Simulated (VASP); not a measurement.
# Which magnetic order does CeZn3P3 take?

Wanted: the lowest of several collinear orders of CeZn3P3. The start is a computed cell from the Materials Project.

Program: VASP 6.6.1. Level of theory: PBE, DFT+U (Ce f 6 eV), spin-polarised, from parallel moments; plane waves and PAW (Ce, Zn, P). Results are calculated unless marked as measured.

## 1. Starting point

Symmetry: P6_3/mmc, No. 194, hexagonal system. Conventional cell: a = 4.028 Å, b = 4.028 Å, c = 20.055 Å, α = 90.00°, β = 90.00°, γ = 120.00°. Nearest to Ce lie 6 P at 2.93 Å. Nearest to Zn lie 3 P at 2.33 Å. Nearest to Zn lie 4 P at 2.39 to 2.47 Å. Nearest to P lie 3 Zn at 2.47 Å and 3 Ce at 2.93 Å. P has 5 Zn at 2.33 to 2.39 Å nearest. Farther neighbours are not listed.

## 2. Magnetic order

Each run starts from other signs of the moments at the same geometry and cutoff; gentle mixing helps it keep them. Any wave vector in a name is a fraction of the reciprocal vectors of the first cell as typed.

INCAR reads:

```
SYSTEM = CeZn3P3
PREC = Normal
ENCUT = 350
EDIFF = 1E-06
NELM = 150
ISMEAR = -1
SIGMA = 0.05
LREAL = .FALSE.
ALGO = Normal
GGA = PE
NBANDS = 77
ISPIN = 2
MAGMOM = 1 1 0 0 0 0 0 0 0 0 0 0 0 0
LDAU = .TRUE.
LDAUTYPE = 2
LDAUL = 3 -1 -1
LDAUU = 6 0 0
LDAUJ = 0 0 0
LDAUPRINT = 1
LASPH = .TRUE.
LMAXMIX = 6
AMIX = 0.2
BMIX = 1E-04
AMIX_MAG = 0.8
BMIX_MAG = 1E-04
LORBIT = 11
LWAVE = .FALSE.
LCHARG = .TRUE.
KPAR = 4
```

POSCAR reads:

```
CeZn3P3
1.0
    4.0276323718      0.0000000000      0.0000000000
   -2.0138161859      3.4880319511      0.0000000000
    0.0000000000      0.0000000000     20.0554294200
Ce Zn P
2 6 6
Direct
    0.0000000000      0.0000000000      0.5000000000
    0.0000000000      0.0000000000      0.0000000000
    0.6666666700      0.3333333300      0.2500000000
    0.3333333300      0.6666666700      0.7500000000
    0.6666666700      0.3333333300      0.6306120500
    0.3333333300      0.6666666700      0.3693879500
    0.3333333300      0.6666666700      0.1306120500
    0.6666666700      0.3333333300      0.8693879500
    0.6666666700      0.3333333300      0.0885404700
    0.3333333300      0.6666666700      0.9114595300
    0.3333333300      0.6666666700      0.5885404700
    0.6666666700      0.3333333300      0.4114595300
    0.6666666700      0.3333333300      0.7500000000
    0.3333333300      0.6666666700      0.2500000000
```

KPOINTS reads:

```
Automatic mesh
0
Gamma
10 10 2
0 0 0
```

The projector-augmented-wave data sets are Ce, Zn and P (PBE family, release 64).

On the command line:

```
mpirun -np 4 vasp_std
```

Log:

```text
[banner, memory and clock lines left out]
running    4 mpi-ranks, on    1 nodes
 distrk:  each k-point on    1 cores,    4 groups
 distr:  one band on    1 cores,    1 groups

 POSCAR found type information on POSCAR CeZnP
 POSCAR found :  3 types and      14 ions
 LDA part: xc-table for (Slater+PW92), standard interpolation
 POSCAR, INCAR and KPOINTS ok, starting setup
 FFT: planning ... GRIDC
 FFT: planning ... GRID_SOFT
 FFT: planning ... GRID
 WAVECAR not read
 entering main loop
       N       E                     dE             d eps       ncg     rms          rms(c)
DAV:   1     0.962060304122E+03    0.96206E+03   -0.42391E+04  8624   0.152E+03
DAV:   2     0.152913812906E+03   -0.80915E+03   -0.74030E+03  8879   0.366E+02
DAV:   3    -0.459825406389E+02   -0.19890E+03   -0.19026E+03  9744   0.166E+02
DAV:   4    -0.597388587700E+02   -0.13756E+02   -0.13422E+02 10776   0.463E+01
DAV:   5    -0.606632610793E+02   -0.92440E+00   -0.91749E+00 16352   0.114E+01    0.194E+01
DAV:   6    -0.545904945196E+02    0.60728E+01   -0.10896E+01 12853   0.326E+01    0.130E+01
DAV:   7    -0.544457041431E+02    0.14479E+00   -0.18186E+01 13158   0.212E+01    0.138E+01
DAV:   8    -0.543984323681E+02    0.47272E-01   -0.37281E+00 11229   0.945E+00    0.112E+01
DAV:   9    -0.556675352978E+02   -0.12691E+01   -0.11449E+00 15872   0.617E+00    0.149E+01
DAV:  10    -0.567154627046E+02   -0.10479E+01   -0.36389E+00 14288   0.126E+01    0.176E+01
DAV:  11    -0.565268641125E+02    0.18860E+00   -0.37381E+00 12307   0.110E+01    0.154E+01
DAV:  12    -0.540088685725E+02    0.25180E+01   -0.33333E+00 12368   0.108E+01    0.113E+01
DAV:  13    -0.524818652938E+02    0.15270E+01   -0.24846E+00 12712   0.950E+00    0.781E+00
DAV:  14    -0.537422835729E+02   -0.12604E+01   -0.14870E+00 12984   0.571E+00    0.725E+00
DAV:  15    -0.544136039855E+02   -0.67132E+00   -0.65639E-01 11119   0.338E+00    0.442E+00
DAV:  16    -0.550888107437E+02   -0.67521E+00   -0.16212E+00 14539   0.790E+00    0.172E+00
DAV:  17    -0.551332289275E+02   -0.44418E-01   -0.36257E-01 11856   0.308E+00    0.131E+00
DAV:  18    -0.551346884332E+02   -0.14595E-02   -0.45539E-02 13608   0.111E+00    0.122E+00
DAV:  19    -0.551479485449E+02   -0.13260E-01   -0.43398E-02 13888   0.169E+00    0.146E+00
DAV:  20    -0.551422597570E+02    0.56888E-02   -0.26809E-02 11295   0.716E-01    0.104E+00
DAV:  21    -0.551369637536E+02    0.52960E-02   -0.60323E-03 13931   0.406E-01    0.807E-01
DAV:  22    -0.551357546302E+02    0.12091E-02   -0.12663E-03 15118   0.137E-01    0.714E-01
DAV:  23    -0.551311985405E+02    0.45561E-02   -0.15813E-02 11968   0.556E-01    0.244E-01
DAV:  24    -0.551318179175E+02   -0.61938E-03   -0.39913E-03 13416   0.335E-01    0.112E-01
DAV:  25    -0.551319836061E+02   -0.16569E-03   -0.95433E-04 11936   0.120E-01    0.872E-02
DAV:  26    -0.551320718921E+02   -0.88286E-04   -0.47042E-04 12888   0.114E-01    0.865E-02
DAV:  27    -0.551322688748E+02   -0.19698E-03   -0.12229E-03 13760   0.101E-01    0.791E-02
DAV:  28    -0.551323108346E+02   -0.41960E-04   -0.27927E-04 11840   0.722E-02    0.364E-02
DAV:  29    -0.551323318236E+02   -0.20989E-04   -0.46905E-05 11176   0.223E-02    0.312E-02
DAV:  30    -0.551323720352E+02   -0.40212E-04   -0.62166E-05  9392   0.202E-02    0.346E-02
DAV:  31    -0.551324775815E+02   -0.10555E-03   -0.73439E-04 12112   0.509E-02    0.275E-02
DAV:  32    -0.551325458763E+02   -0.68295E-04   -0.42892E-04 10512   0.368E-02    0.266E-02
DAV:  33    -0.551325995899E+02   -0.53714E-04   -0.34878E-04 11176   0.341E-02    0.360E-02
DAV:  34    -0.551326209567E+02   -0.21367E-04   -0.19410E-04  9304   0.336E-02    0.265E-02
DAV:  35    -0.551326414622E+02   -0.20505E-04   -0.79280E-04 10872   0.606E-02    0.966E-03
DAV:  36    -0.551326586342E+02   -0.17172E-04   -0.13839E-04 10547   0.254E-02    0.875E-03
DAV:  37    -0.551326638716E+02   -0.52374E-05   -0.10760E-05  7264   0.955E-03    0.804E-03
DAV:  38    -0.551326643941E+02   -0.52255E-06   -0.19167E-05  7003   0.131E-02    0.642E-03
DAV:  39    -0.551326651511E+02   -0.75700E-06   -0.30101E-06  7656   0.961E-03
   1 F= -.55132665E+02 E0= -.55088436E+02  d E =-.884581E-01  mag=     2.0040
```

Elapsed: 7 min, on 4 MPI ranks of AMD EPYC 7R43, shared host; peak memory 2.1 GiB.

Lines that name or quote the potential files are left out of all logs, and their timing lines are given in words.

Parts of OUTCAR (step 2):

```text
ion  position               nearest neighbor table
   1  0.000  0.000  0.500-  11 2.93  12 2.93  12 2.93  11 2.93  12 2.93  11 2.93
   2  0.000  0.000  0.000-   9 2.93  10 2.93   9 2.93  10 2.93   9 2.93  10 2.93
   3  0.667  0.333  0.250-  14 2.33  14 2.33  14 2.33
   4  0.333  0.667  0.750-  13 2.33  13 2.33  13 2.33
   5  0.667  0.333  0.631-  13 2.39  11 2.47  11 2.47  11 2.47
   6  0.333  0.667  0.369-  14 2.39  12 2.47  12 2.47  12 2.47
   7  0.333  0.667  0.131-  14 2.39   9 2.47   9 2.47   9 2.47
   8  0.667  0.333  0.869-  13 2.39  10 2.47  10 2.47  10 2.47
   9  0.667  0.333  0.089-   7 2.47   7 2.47   7 2.47   2 2.93   2 2.93   2 2.93
  10  0.333  0.667  0.911-   8 2.47   8 2.47   8 2.47   2 2.93   2 2.93   2 2.93
  11  0.333  0.667  0.589-   5 2.47   5 2.47   5 2.47   1 2.93   1 2.93   1 2.93
  12  0.667  0.333  0.411-   6 2.47   6 2.47   6 2.47   1 2.93   1 2.93   1 2.93
  13  0.667  0.333  0.750-   4 2.33   4 2.33   4 2.33   8 2.39   5 2.39
  14  0.333  0.667  0.250-   3 2.33   3 2.33   3 2.33   7 2.39   6 2.39

  LATTYP: Found a hexagonal cell.
 ALAT       =     4.0276323718
 C/A-ratio  =     4.9794587908

 Subroutine GETGRP returns: Found 24 space group operations
 (whereof 12 operations were pure point group operations)

The static configuration has the point symmetry D_3d.
 The point group associated with its full space group is D_6h.

 Found     28 irreducible k-points:

   k-points           NKPTS =     28   k-points in BZ     NKDIM =     28   number of bands    NBANDS=     77

   dimension x,y,z NGX =    18 NGY =   18 NGZ =   96
   dimension x,y,z NGXF=    36 NGYF=   36 NGZF=  192

   ENCUT  =  350.0 eV  25.72 Ry    5.07 a.u.   6.14  6.14 30.59*2*pi/ulx,y,z

   NELECT =     126.0000    total number of electrons

 k-points in reciprocal lattice and weights: Automatic mesh
   0.00000000  0.00000000  0.00000000       0.005
   0.10000000  0.00000000  0.00000000       0.030
   0.20000000  0.00000000  0.00000000       0.030
   0.30000000 -0.00000000  0.00000000       0.030
   0.40000000  0.00000000  0.00000000       0.030
   0.50000000  0.00000000  0.00000000       0.015
   0.10000000  0.10000000  0.00000000       0.030
   0.20000000  0.10000000  0.00000000       0.060
   0.30000000  0.10000000  0.00000000       0.060
[...]
0.40000000  0.20000000  0.50000000       0.030
   0.30000000  0.30000000  0.50000000       0.030

atom =   1  type =  1  l = 3

 onsite density matrix

spin component  1

  0.0103 -0.0000  0.0000  0.0067 -0.0000 -0.0000  0.0000
 -0.0000  0.2723  0.0000 -0.0000 -0.2342 -0.0000 -0.0000
  0.0000  0.0000  0.2140 -0.0000 -0.0000 -0.2342  0.0000
  0.0067 -0.0000 -0.0000  0.0070  0.0000  0.0000 -0.0000
 -0.0000 -0.2342 -0.0000  0.0000  0.2140  0.0000  0.0000
 -0.0000 -0.0000 -0.2342  0.0000  0.0000  0.2723  0.0000
  0.0000 -0.0000  0.0000 -0.0000  0.0000  0.0000  0.0040

spin component  2

  0.0087 -0.0000  0.0000  0.0068 -0.0000  0.0000  0.0000
 -0.0000  0.0109 -0.0000 -0.0000 -0.0011 -0.0000 -0.0000
  0.0000 -0.0000  0.0054  0.0000 -0.0000 -0.0011  0.0000
  0.0068 -0.0000  0.0000  0.0065  0.0000  0.0000 -0.0000
 -0.0000 -0.0011 -0.0000  0.0000  0.0054 -0.0000  0.0000
  0.0000 -0.0000 -0.0011  0.0000 -0.0000  0.0109  0.0000
  0.0000 -0.0000  0.0000 -0.0000  0.0000  0.0000  0.0038

 occupancies and eigenvectors

  o =  0.0007  v =  0.0000  0.0000  0.0000  0.0000  0.0000  0.0000  0.0000 -0.6456  0.0000  0.0000  0.7637 -0.0000 -0.0000  0.0000      0.0000  0.0000  0.0000  0.0000  0.0000  0.0000  0.0000  0.0000  0.0000  0.0000  0.0000  0.0000  0.0000  0.0000
  o =  0.0018  v =  0.6185 -0.0000 -0.0000 -0.7858 -0.0000  0.0000 -0.0000  0.0000  0.0000  0.0000  0.0000  0.0000  0.0000  0.0000      0.0000  0.0000  0.0000  0.0000  0.0000  0.0000  0.0000  0.0000  0.0000  0.0000  0.0000  0.0000  0.0000  0.0000
  o =  0.0038  v =  0.0000  0.0000  0.0000  0.0000  0.0000  0.0000  0.0000  0.0000 -0.0000 -0.0000 -0.0000 -0.0000 -0.0000  1.0000      0.0000  0.0000  0.0000  0.0000  0.0000  0.0000  0.0000  0.0000  0.0000  0.0000  0.0000  0.0000  0.0000  0.0000
  o =  0.0040  v =  0.0000 -0.0000 -0.0000 -0.0000 -0.0000 -0.0000  1.0000  0.0000  0.0000  0.0000  0.0000  0.0000  0.0000  0.0000      0.0000  0.0000  0.0000  0.0000  0.0000  0.0000  0.0000  0.0000  0.0000  0.0000  0.0000  0.0000  0.0000  0.0000
  o =  0.0052  v =  0.0000  0.0000  0.0000  0.0000  0.0000  0.0000  0.0000  0.0000 -0.1977 -0.0000 -0.0000 -0.9803 -0.0000 -0.0000      0.0000  0.0000  0.0000  0.0000  0.0000  0.0000  0.0000  0.0000  0.0000  0.0000  0.0000  0.0000  0.0000  0.0000
  o =  0.0052  v =  0.0000  0.0000  0.0000  0.0000  0.0000  0.0000  0.0000  0.0000  0.0000 -0.9803  0.0000  0.0000 -0.1977 -0.0000      0.0000  0.0000  0.0000  0.0000  0.0000  0.0000  0.0000  0.0000  0.0000  0.0000  0.0000  0.0000  0.0000  0.0000
  o =  0.0071  v =  0.0000 -0.6620 -0.0003  0.0000 -0.7495 -0.0003 -0.0000  0.0000  0.0000  0.0000  0.0000  0.0000  0.0000  0.0000      0.0000  0.0000  0.0000  0.0000  0.0000  0.0000  0.0000  0.0000  0.0000  0.0000  0.0000  0.0000  0.0000  0.0000
  o =  0.0071  v =  0.0000  0.0003 -0.7495  0.0000  0.0003 -0.6620  0.0000  0.0000  0.0000  0.0000  0.0000  0.0000  0.0000  0.0000      0.0000  0.0000  0.0000  0.0000  0.0000  0.0000  0.0000  0.0000  0.0000  0.0000  0.0000  0.0000  0.0000  0.0000
  o =  0.0111  v =  0.0000  0.0000  0.0000  0.0000  0.0000  0.0000  0.0000  0.0000 -0.9803  0.0001  0.0000  0.1977 -0.0004  0.0000      0.0000  0.0000  0.0000  0.0000  0.0000  0.0000  0.0000  0.0000  0.0000  0.0000  0.0000  0.0000  0.0000  0.0000
  o =  0.0111  v =  0.0000  0.0000  0.0000  0.0000  0.0000  0.0000  0.0000  0.0000  0.0004  0.1977  0.0000 -0.0001 -0.9803 -0.0000      0.0000  0.0000  0.0000  0.0000  0.0000  0.0000  0.0000  0.0000  0.0000  0.0000  0.0000  0.0000  0.0000  0.0000
  o =  0.0145  v =  0.0000  0.0000  0.0000  0.0000  0.0000  0.0000  0.0000  0.7637 -0.0000  0.0000  0.6456  0.0000  0.0000  0.0000      0.0000  0.0000  0.0000  0.0000  0.0000  0.0000  0.0000  0.0000  0.0000  0.0000  0.0000  0.0000  0.0000  0.0000
  o =  0.0155  v = -0.7858  0.0000 -0.0000 -0.6185  0.0000 -0.0000 -0.0000  0.0000  0.0000  0.0000  0.0000  0.0000  0.0000  0.0000      0.0000  0.0000  0.0000  0.0000  0.0000  0.0000  0.0000  0.0000  0.0000  0.0000  0.0000  0.0000  0.0000  0.0000
  o =  0.4792  v =  0.0000 -0.7495  0.0000  0.0000  0.6620 -0.0000  0.0000  0.0000  0.0000  0.0000  0.0000  0.0000  0.0000  0.0000      0.0000  0.0000  0.0000  0.0000  0.0000  0.0000  0.0000  0.0000  0.0000  0.0000  0.0000  0.0000  0.0000  0.0000
[...]
o =  0.0155  v = -0.7858  0.0000 -0.0000  0.6185 -0.0000  0.0000 -0.0000  0.0000  0.0000  0.0000  0.0000  0.0000  0.0000  0.0000      0.0000  0.0000  0.0000  0.0000  0.0000  0.0000  0.0000  0.0000  0.0000  0.0000  0.0000  0.0000  0.0000  0.0000
  o =  0.4792  v =  0.0000 -0.7495 -0.0000 -0.0000 -0.6620 -0.0000 -0.0000  0.0000  0.0000  0.0000  0.0000  0.0000  0.0000  0.0000      0.0000  0.0000  0.0000  0.0000  0.0000  0.0000  0.0000  0.0000  0.0000  0.0000  0.0000  0.0000  0.0000  0.0000
  o =  0.4792  v = -0.0000  0.0000 -0.6620 -0.0000  0.0000 -0.7495  0.0000  0.0000  0.0000  0.0000  0.0000  0.0000  0.0000  0.0000      0.0000  0.0000  0.0000  0.0000  0.0000  0.0000  0.0000  0.0000  0.0000  0.0000  0.0000  0.0000  0.0000  0.0000

 average (electrostatic) potential at core
       1 -79.2758       2 -79.2758       3 -34.3794       4 -34.3794       5 -34.8929
       6 -34.8929       7 -34.8929       8 -34.8929       9 -83.4180      10 -83.4180
      11 -83.4180      12 -83.4180      13 -83.1759      14 -83.1759

 E-fermi :   4.9019

 spin component 1
 k-point     1 :       0.0000    0.0000    0.0000
  band No.  band energies     occupation
    ...
     58       4.4499      0.99988
     59       4.5908      0.99802
     60       4.5908      0.99802
     61       4.6259      0.99601
     62       4.6260      0.99600
     63       5.5284      0.00000
     64       5.5285      0.00000
     65       5.6668      0.00000
     66       5.6668      0.00000
     67       5.8539      0.00000
    ...

 k-point     2 :       0.1000    0.0000    0.0000
  band No.  band energies     occupation
    ...
     58       3.9570      1.00000
     59       4.0645      1.00000
     60       4.4310      0.99992
     61       4.4642      0.99984
     62       4.4922      0.99972
     63       5.1143      0.01408
     64       5.2042      0.00236
     65       5.3102      0.00028
     66       5.4348      0.00002
     67       5.9040      0.00000
    ...

 k-point     3 :       0.2000    0.0000    0.0000
  band No.  band energies     occupation
    ...
     59       3.8587      1.00000
     60       4.0216      1.00000
     61       4.0778      1.00000
     62       4.1974      1.00000
     63       4.8955      0.53181
     64       4.9376      0.32892
     65       5.1516      0.00674
     66       5.2288      0.00144
     67       5.6787      0.00000
     68       5.7781      0.00000
    ...

 k-point     4 :       0.3000   -0.0000    0.0000
  band No.  band energies     occupation
    ...
     60       3.7230      1.00000
     61       3.7645      1.00000
     62       3.9100      1.00000
     63       4.8284      0.81302
     64       4.8299      0.80836
     65       5.1099      0.01538
     66       5.1599      0.00571
     67       5.2686      0.00065
     68       5.4787      0.00001
     69       6.6145      0.00000
    ...

 k-point     5 :       0.4000    0.0000    0.0000
  band No.  band energies     occupation
    ...
     60       3.4611      1.00000
     61       3.6756      1.00000
     62       3.7355      1.00000
     63       4.8408      0.77248
     64       4.8711      0.64923
     65       5.0231      0.08136
     66       5.1053      0.01682
     67       5.1466      0.00743
     68       5.2159      0.00187
     69       6.4599      0.00000
    ...

 k-point     6 :       0.5000    0.0000    0.0000
  band No.  band energies     occupation
    ...
     59       3.3651      1.00000
     60       3.4969      1.00000
     61       3.6010      1.00000
     62       3.6769      1.00000
     63       4.8805      0.60523
     64       4.9056      0.48136
     65       4.9098      0.46037
     66       5.1049      0.01695
     67       5.1057      0.01668
     68       5.1450      0.00768
    ...

  Total        2.2509160      2.2509160      1.7025695      0.0000000      0.0000000      0.0000000
  in kB       12.7999311     12.7999311      9.6817350      0.0000000      0.0000000      0.0000000
  external PRESSURE =      11.7605324 kB  Pullay stress =       0.0000000 kB

  energy-cutoff  :      350.00
  volume of cell :      281.75
      direct lattice vectors                 reciprocal lattice vectors
     4.027632372  0.000000000  0.000000000     0.248284825  0.143347311  0.000000000
    -2.013816186  3.488031951  0.000000000     0.000000000  0.286694621  0.000000000
     0.000000000  0.000000000 20.055429420     0.000000000  0.000000000  0.049861809

 POSITION                                       TOTAL-FORCE (eV/Angst)
 -----------------------------------------------------------------------------------
      0.00000      0.00000     10.02771         0.000000      0.000000     -0.000000
      0.00000      0.00000      0.00000         0.000000      0.000000     -0.000000
      2.01382      1.16268      5.01386         0.000000      0.000000     -0.000000
     -0.00000      2.32535     15.04157         0.000000     -0.000000     -0.000000
      2.01382      1.16268     12.64720         0.000000     -0.000000     -0.107871
     -0.00000      2.32535      7.40823         0.000000      0.000000      0.107871
     -0.00000      2.32535      2.61948         0.000000      0.000000     -0.107871
      2.01382      1.16268     17.43595         0.000000     -0.000000      0.107871
      2.01382      1.16268      1.77572         0.000000      0.000000     -0.010782
     -0.00000      2.32535     18.27971        -0.000000     -0.000000      0.010782
     -0.00000      2.32535     11.80343        -0.000000      0.000000     -0.010782
      2.01382      1.16268      8.25200         0.000000     -0.000000      0.010782
      2.01382      1.16268     15.04157        -0.000000     -0.000000     -0.000000
     -0.00000      2.32535      5.01386         0.000000      0.000000     -0.000000
 -----------------------------------------------------------------------------------
    total drift:                                0.000000     -0.000000      0.000000

  FREE ENERGIE OF THE ION-ELECTRON SYSTEM (eV)
  ---------------------------------------------------
  free  energy   TOTEN  =       -55.1326651511 eV

  energy  without entropy=      -55.0442070709  energy(sigma->0) =      -55.08843611

 total charge
# of ion       s       p       d       f       tot
--------------------------------------------------
    1        2.011   5.729   0.804   1.041   9.585
    2        2.011   5.729   0.804   1.041   9.585
    3        0.604   0.468   9.755   0.000  10.826
    4        0.604   0.468   9.755   0.000  10.826
    5        0.542   0.464   9.749   0.000  10.756
    6        0.542   0.464   9.749   0.000  10.756
    7        0.542   0.464   9.749   0.000  10.756
    8        0.542   0.464   9.749   0.000  10.756
    9        1.026   1.508   0.000   0.000   2.534
   10        1.026   1.508   0.000   0.000   2.534
   11        1.026   1.508   0.000   0.000   2.534
   12        1.026   1.508   0.000   0.000   2.534
   13        1.007   1.545   0.000   0.000   2.552
   14        1.007   1.545   0.000   0.000   2.552
--------------------------------------------------
tot         13.516  23.373  60.115   2.081  99.086

 magnetization (x)
# of ion       s       p       d       f       tot
--------------------------------------------------
    1       -0.002  -0.004   0.048   0.940   0.981
    2       -0.002  -0.004   0.048   0.940   0.981
    3        0.000  -0.001  -0.001   0.000  -0.002
    4        0.000  -0.001  -0.001   0.000  -0.002
    5       -0.001  -0.004  -0.001   0.000  -0.007
    6       -0.001  -0.004  -0.001   0.000  -0.007
    7       -0.001  -0.004  -0.001   0.000  -0.007
    8       -0.001  -0.004  -0.001   0.000  -0.007
    9       -0.003  -0.017   0.000   0.000  -0.019
   10       -0.003  -0.017   0.000   0.000  -0.019
   11       -0.003  -0.017   0.000   0.000  -0.019
   12       -0.003  -0.017   0.000   0.000  -0.019
   13       -0.000  -0.007   0.000   0.000  -0.007
   14       -0.000  -0.007   0.000   0.000  -0.007
--------------------------------------------------
tot         -0.020  -0.109   0.090   1.880   1.841

[... 6 further parts left out ...]
```

The magnetic state follows from one typed start and may not be the lowest. DFT+U on an f shell has many metastable occupations, and no search among them was made.

Numbers from this step:

| Property | Result |
| --- | --- |
| electronic cycles | 39 |
| electrons | 126 |
| free energy (TOTEN) | -55.1327 eV |
| energy at zero smearing | -55.0884 eV |
| Fermi energy | 4.902 eV |
| moment of the cell, from the last line of the log | 2.004 μB |
| metallic | yes |

(Part 1 of 2 ends here.)

[Lines on the potential files, build, host, timing and source positions are cut from VASP's logs without a mark.]

[Logs are printed without paths, hosts, clocks, repeated set-up lines and the standing remarks that a program may print on its own settings, such as how far it seeks lower states.]

[Hosts, paths, dates, database ids (printed as entryN), source tags and the programs' standing remarks are cut or masked in the printed files.]

[Runs that stopped without an error message from VASP are left out.]

[In band tables of VASP the shares of atoms and orbitals are scaled to a sum of 1 inside the atoms' spheres.]
